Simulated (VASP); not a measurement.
# ZrMo3 (Pm-3n) in VASP: single point with r2SCAN

Aim: the single point of ZrMo3 with r2SCAN.

Everything below comes from runs of VASP 6.6.1. Logs are shortened: lines on timing, memory, paths and dates and some standing lists are left out, and cuts for length are marked.

**1. Starting point**

It takes space group Pm-3n (No. 223, cubic). Conventional cell: a = 4.880 Å, b = 4.880 Å, c = 4.880 Å, α = 90.00°, β = 90.00°, γ = 90.00°. Mo (site symmetry -4m2) is surrounded by 2 Mo at 2.44 Å and 4 Zr at 2.73 Å. Zr (site symmetry m-3) is surrounded by 12 Mo at 2.73 Å.

**2. Single point, r2SCAN, collinear spin, zero start**

Input file POSCAR:

```
ZrMo3
1.0
    4.8801946100      0.0000000000      0.0000000000
    0.0000000000      4.8801946100      0.0000000000
    0.0000000000      0.0000000000      4.8801946100
Mo Zr
6 2
Direct
    0.2500000000      0.0000000000      0.5000000000
    0.5000000000      0.7500000000      0.0000000000
    0.7500000000      0.0000000000      0.5000000000
    0.5000000000      0.2500000000      0.0000000000
    0.0000000000      0.5000000000      0.7500000000
    0.0000000000      0.5000000000      0.2500000000
    0.0000000000      0.0000000000      0.0000000000
    0.5000000000      0.5000000000      0.5000000000
```

Input file INCAR.step1:

```
PREC = Accurate
ENCUT = 520
ISMEAR = -5
SIGMA = 0.1
LREAL = F
LASPH = T
NELM = 150
ISPIN = 2
MAGMOM = 0 0 0 0 0 0 0 0
LMAXMIX = 4
NBANDS = 68
GGA = PE
ALGO = Normal
EDIFF = 1E-4
LWAVE = T
LCHARG = F
```

Input file INCAR.step2:

```
PREC = Accurate
ENCUT = 520
EDIFF = 1E-6
ISMEAR = -1
SIGMA = 0.1
LREAL = F
LASPH = T
NELM = 150
ALGO = Normal
ISIF = 2
LWAVE = F
LCHARG = F
ISPIN = 2
MAGMOM = 0 0 0 0 0 0 0 0
LORBIT = 10
LMAXMIX = 4
METAGGA = R2SCAN
LMIXTAU = T
NBANDS = 68
ISTART = 1
```

Input file KPOINTS:

```
Automatic mesh
0
Gamma
  5 5 5
```

Potentials or basis: VASP PAW PBE potentials, release 64 (Mo_sv, Zr_sv).

Started as:

```sh
cat potpaw_PBE.64/Mo_sv/POTCAR potpaw_PBE.64/Zr_sv/POTCAR > POTCAR
cp INCAR.step1 INCAR
mpirun -np 1 vasp_std > vasp.out
cp INCAR.step2 INCAR
mpirun -np 1 vasp_std > vasp.out
```

OUTCAR:

```text
PREC = Accurate
   ENCUT = 520
   EDIFF = 1E-6
   ISMEAR = -1
   LREAL = F
   LASPH = T
   NELM = 150
   ISIF = 2
   ISPIN = 2
   LORBIT = 10
   METAGGA = R2SCAN
   ISTART = 1

 ion  position               nearest neighbor table
   1  0.250  0.000  0.500-   3 2.44   3 2.44   8 2.73   7 2.73   8 2.73   7 2.73   4 2.99   2 2.99
                             4 2.99   5 2.99   5 2.99   6 2.99   6 2.99   2 2.99
   2  0.500  0.750  0.000-   4 2.44   4 2.44   8 2.73   8 2.73   7 2.73   7 2.73   1 2.99   1 2.99
                             3 2.99   5 2.99   6 2.99   5 2.99   6 2.99   3 2.99
   3  0.750  0.000  0.500-   1 2.44   1 2.44   8 2.73   7 2.73   8 2.73   7 2.73   4 2.99   2 2.99
                             4 2.99   5 2.99   5 2.99   6 2.99   6 2.99   2 2.99
   4  0.500  0.250  0.000-   2 2.44   2 2.44   8 2.73   8 2.73   7 2.73   7 2.73   3 2.99   1 2.99
                             3 2.99   5 2.99   6 2.99   5 2.99   6 2.99   1 2.99
   5  0.000  0.500  0.750-   6 2.44   6 2.44   8 2.73   7 2.73   7 2.73   8 2.73   3 2.99   4 2.99
                             1 2.99   3 2.99   1 2.99   2 2.99   4 2.99   2 2.99
   6  0.000  0.500  0.250-   5 2.44   5 2.44   8 2.73   7 2.73   7 2.73   8 2.73   3 2.99   4 2.99
                             1 2.99   3 2.99   1 2.99   2 2.99   4 2.99   2 2.99
   7  0.000  0.000  0.000-   1 2.73   2 2.73   3 2.73   4 2.73   5 2.73   6 2.73   1 2.73   3 2.73
                             5 2.73   6 2.73   2 2.73   4 2.73
   8  0.500  0.500  0.500-   1 2.73   2 2.73   3 2.73   4 2.73   5 2.73   6 2.73   2 2.73   4 2.73
                             1 2.73   3 2.73   5 2.73   6 2.73

  LATTYP: Found a simple cubic cell.
 ALAT       =     4.8801946100

  Lattice vectors:

 A1 = (   4.8801946100,   0.0000000000,   0.0000000000)
 A2 = (   0.0000000000,   4.8801946100,   0.0000000000)
 A3 = (   0.0000000000,   0.0000000000,   4.8801946100)

Analysis of symmetry for initial positions (statically):
=====================================================================
 Subroutine PRICEL returns:
 Original cell was already a primitive cell.

 Routine SETGRP: Setting up the symmetry group for a
 simple cubic supercell.

 Subroutine GETGRP returns: Found 48 space group operations
 (whereof 24 operations were pure point group operations)
 out of a pool of 48 trial point group operations.

The static configuration has the point symmetry T_h .
 The point group associated with its full space group is O_h .

Analysis of symmetry for dynamics (positions and initial velocities):
=====================================================================
 Subroutine PRICEL returns:
 Original cell was already a primitive cell.

 Routine SETGRP: Setting up the symmetry group for a
 simple cubic supercell.

 Subroutine GETGRP returns: Found 48 space group operations
 (whereof 24 operations were pure point group operations)
 out of a pool of 48 trial point group operations.

The dynamic configuration has the point symmetry T_h .
 The point group associated with its full space group is O_h .

Analysis of structural, dynamic, and magnetic symmetry:
=====================================================================
 Subroutine PRICEL returns:
 Original cell was already a primitive cell.

 Routine SETGRP: Setting up the symmetry group for a
 simple cubic supercell.

 Subroutine GETGRP returns: Found 48 space group operations
 (whereof 24 operations were pure point group operations)
 out of a pool of 48 trial point group operations.

The overall configuration has the point symmetry T_h .
 The point group associated with its full space group is O_h .

 Subroutine INISYM returns: Found 48 space group operations
 (whereof 24 operations are pure point group operations),
 and found     1 'primitive' translations

----------------------------------------------------------------------------------------

                                     Primitive cell

  volume of cell :     116.2282

  direct lattice vectors                    reciprocal lattice vectors
     4.880194610  0.000000000  0.000000000     0.204909861  0.000000000  0.000000000
     0.000000000  4.880194610  0.000000000     0.000000000  0.204909861  0.000000000
     0.000000000  0.000000000  4.880194610     0.000000000  0.000000000  0.204909861

  length of vectors
[... 69 lines left out ...]
 SYSTEM =  unknown system
   PREC   = accura    normal or accurate (medium, high low for compatibility)
   ISTART =      1    job   : 0-new  1-cont  2-samecut
   ICHARG =      0    charge: 1-file 2-atom 10-const
   ISPIN  =      2    spin polarized calculation?
   LNONCOLLINEAR =      F non collinear calculations
   LSORBIT =      F    spin-orbit coupling
   LASPH  =      T    aspherical Exc in radial PAW
   ENCUT  =  520.0 eV  38.22 Ry    6.18 a.u.   9.07  9.07  9.07*2*pi/ulx,y,z
   NELM   =    150;   NELMIN=  2; NELMDL=  0     # of ELM steps
   EDIFF  = 0.1E-05   stopping-criterion for ELM
   LREAL  =      F    real-space projection
   EDIFFG = 0.1E-04   stopping-criterion for IOM
   NSW    =      0    number of steps for IOM
   IBRION =     -1    ionic relax: 0-MD 1-quasi-New 2-CG
   NFREE  =      0    steps in history (QN), initial steepest desc. (CG)
   ISIF   =      2    stress and relaxation
   ISYM   =      2    0-nonsym 1-usesym 2-fastsym
   POTIM  = 0.5000    time-step for ionic-motion
   TEBEG  =    0.0;   TEEND  =   0.0 temperature during run
   PSTRESS=    0.0 pullay stress
   NELECT =     108.0000    total number of electrons
   NUPDOWN=      -1.0000    fix difference up-down
   EMIN   =  10.00;   EMAX   =-10.00  energy-range for DOS
   EFERMI =   0.00;   METHOD = LEGACY
   ISMEAR =    -1;   SIGMA  =   0.10  broadening in eV -4-tet -1-fermi 0-gaus
   EFERMI_NEDOS =   21; number of points for ismear=-14 and -15
   IALGO  =     38    algorithm
   IMIX   =      4    mixing-type and parameters
     AMIX     =   0.40;   BMIX     =  1.00
     AMIX_MAG =   1.60;   BMIX_MAG =  1.00
  volume/ion in A,a.u.               =      14.53        98.04
  Fermi-wavevector in a.u.,A,eV,Ry     =   1.597517  3.018870 34.722911  2.552062
  Thomas-Fermi vector in A             =   2.695111
   LORBIT       =     10    0 simple, 1 ext, 2 COOP (PROOUT), +10 PAW based schemes
   METAGGA = R2SCAN    functional components
   LHFCALC =     F    Hartree Fock is set to
   AEXX    =    0.0000 exact exchange contribution
   IVDW    =     0    specifies the selected vdW correction
   LEPSILON=     F    determine dielectric tensor
   LRPA    =     F    only Hartree local field effects (RPA)
 spin polarized calculation
  energy-cutoff  :      520.00
  volume of cell :      116.23
 maximum number of plane-waves:      3145
   NGX = 19   NGY = 19   NGZ = 19

 number of electron     107.9999981 magnetization      -0.0000020

 number of electron     107.9999981 magnetization       0.0000009

 Free energy of the ion-electron system (eV)
  ---------------------------------------------------
  ext. energy  EPLUGINS =         0.00000000
  ---------------------------------------------------
  free energy    TOTEN  =      -196.98689426 eV

  energy without entropy =     -196.76224577  energy(sigma->0) =     -196.87457001

 E-fermi :  13.8642     XC(G=0): -14.9312

 val. band max:       13.8621750228   @ k =   0.4000   0.4000   0.4000
 cond. band min:      13.8717775179   @ k =   0.2000   0.2000   0.2000
 fundamental gap:      0.0096024951
 Fermi energy:        13.8641842780

 spin component 1

 k-point     1 :       0.0000    0.0000    0.0000
  band No.  band energies     occupation
      1     -48.8313      1.00000
      2     -48.6901      1.00000
      3     -48.6901      1.00000
      4     -48.3176      1.00000
      5     -48.3176      1.00000
      6     -48.3176      1.00000
[... 679 lines left out ...]
     65      17.4197      0.00000
     66      17.4197      0.00000
 Fermi energy:        13.8641842780

 spin component 2

 k-point     1 :       0.0000    0.0000    0.0000
  band No.  band energies     occupation
      1     -48.8313      1.00000
      2     -48.6901      1.00000
      3     -48.6901      1.00000
      4     -48.3176      1.00000
      5     -48.3176      1.00000
      6     -48.3176      1.00000
[... 679 lines left out ...]
     65      17.4197      0.00000
     66      17.4197      0.00000
 [bands above 66 left out]

------------------------ aborting loop because EDIFF is reached ----------------------------------------

  FORCE on cell =-STRESS in cart. coord.  units (eV):
  Direction    XX          YY          ZZ          XY          YZ          ZX
  --------------------------------------------------------------------------------------
  -------------------------------------------------------------------------------------
  Total       36.5965810     36.5965810     36.5965810     -0.0000000      0.0000000      0.0000000
  in kB      504.4750287    504.4750287    504.4750287     -0.0000000      0.0000000      0.0000000
  external PRESSURE =     504.4750287 kB  Pullay stress =       0.0000000 kB

 VOLUME and BASIS-vectors are now :
 -----------------------------------------------------------------------------
  energy-cutoff  :      520.00
  volume of cell :      116.23
      direct lattice vectors                 reciprocal lattice vectors
     4.880194610  0.000000000  0.000000000     0.204909861  0.000000000  0.000000000
     0.000000000  4.880194610  0.000000000     0.000000000  0.204909861  0.000000000
     0.000000000  0.000000000  4.880194610     0.000000000  0.000000000  0.204909861

 POSITION                                       TOTAL-FORCE (eV/Angst)
 -----------------------------------------------------------------------------------
      1.22005      0.00000      2.44010        -0.000000      0.000000      0.000000
      2.44010      3.66015      0.00000         0.000000     -0.000000     -0.000000
      3.66015      0.00000      2.44010         0.000000     -0.000000     -0.000000
      2.44010      1.22005      0.00000        -0.000000     -0.000000      0.000000
      0.00000      2.44010      3.66015        -0.000000     -0.000000      0.000000
      0.00000      2.44010      1.22005        -0.000000      0.000000      0.000000
      0.00000      0.00000      0.00000        -0.000000     -0.000000      0.000000
      2.44010      2.44010      2.44010        -0.000000     -0.000000      0.000000
 -----------------------------------------------------------------------------------
    total drift:                                0.000000      0.000000     -0.000000

  FREE ENERGIE OF THE ION-ELECTRON SYSTEM (eV)
  ---------------------------------------------------
  free  energy   TOTEN  =      -196.9868942560 eV

  energy  without entropy=     -196.7622457671  energy(sigma->0) =     -196.87457001

 total charge

# of ion       s       p       d       tot
------------------------------------------
    1        2.410   6.208   4.205  12.822
    2        2.410   6.208   4.205  12.822
    3        2.410   6.208   4.205  12.822
    4        2.410   6.208   4.205  12.822
    5        2.410   6.208   4.205  12.822
    6        2.410   6.208   4.205  12.822
    7        2.304   6.045   2.030  10.380
    8        2.304   6.045   2.030  10.380
--------------------------------------------------
tot         19.066  49.336  29.291  97.693

 magnetization (x)

# of ion       s       p       d       tot
------------------------------------------
    1       -0.000   0.000  -0.000  -0.000
    2       -0.000   0.000  -0.000  -0.000
    3       -0.000   0.000  -0.000  -0.000
    4       -0.000   0.000  -0.000  -0.000
    5       -0.000   0.000  -0.000  -0.000
    6       -0.000   0.000  -0.000  -0.000
    7        0.000  -0.000   0.000   0.000
    8        0.000  -0.000   0.000   0.000
--------------------------------------------------
tot          0.000   0.000  -0.000  -0.000
```

Run time: 6 min. Hardware: 1 thread of Intel Xeon Platinum 8488C (Sapphire Rapids), shared host; peak memory 0.32 GiB.

What came out:

| Property | Result |
| --- | --- |
| Free energy | -196.9869 eV |
| Pressure | 50.4 GPa |
| Band gap on the k mesh | none (metal or under the smearing width) |
| Net moment | 0.00 μB per cell |
| Valence electrons inside the program's atomic spheres | Mo 12.82; Zr 10.38 |

Caveat: the pressure on the cell as given is tens of GPa; the PAW data sets were made with another functional, which shifts forces and pressure a little.
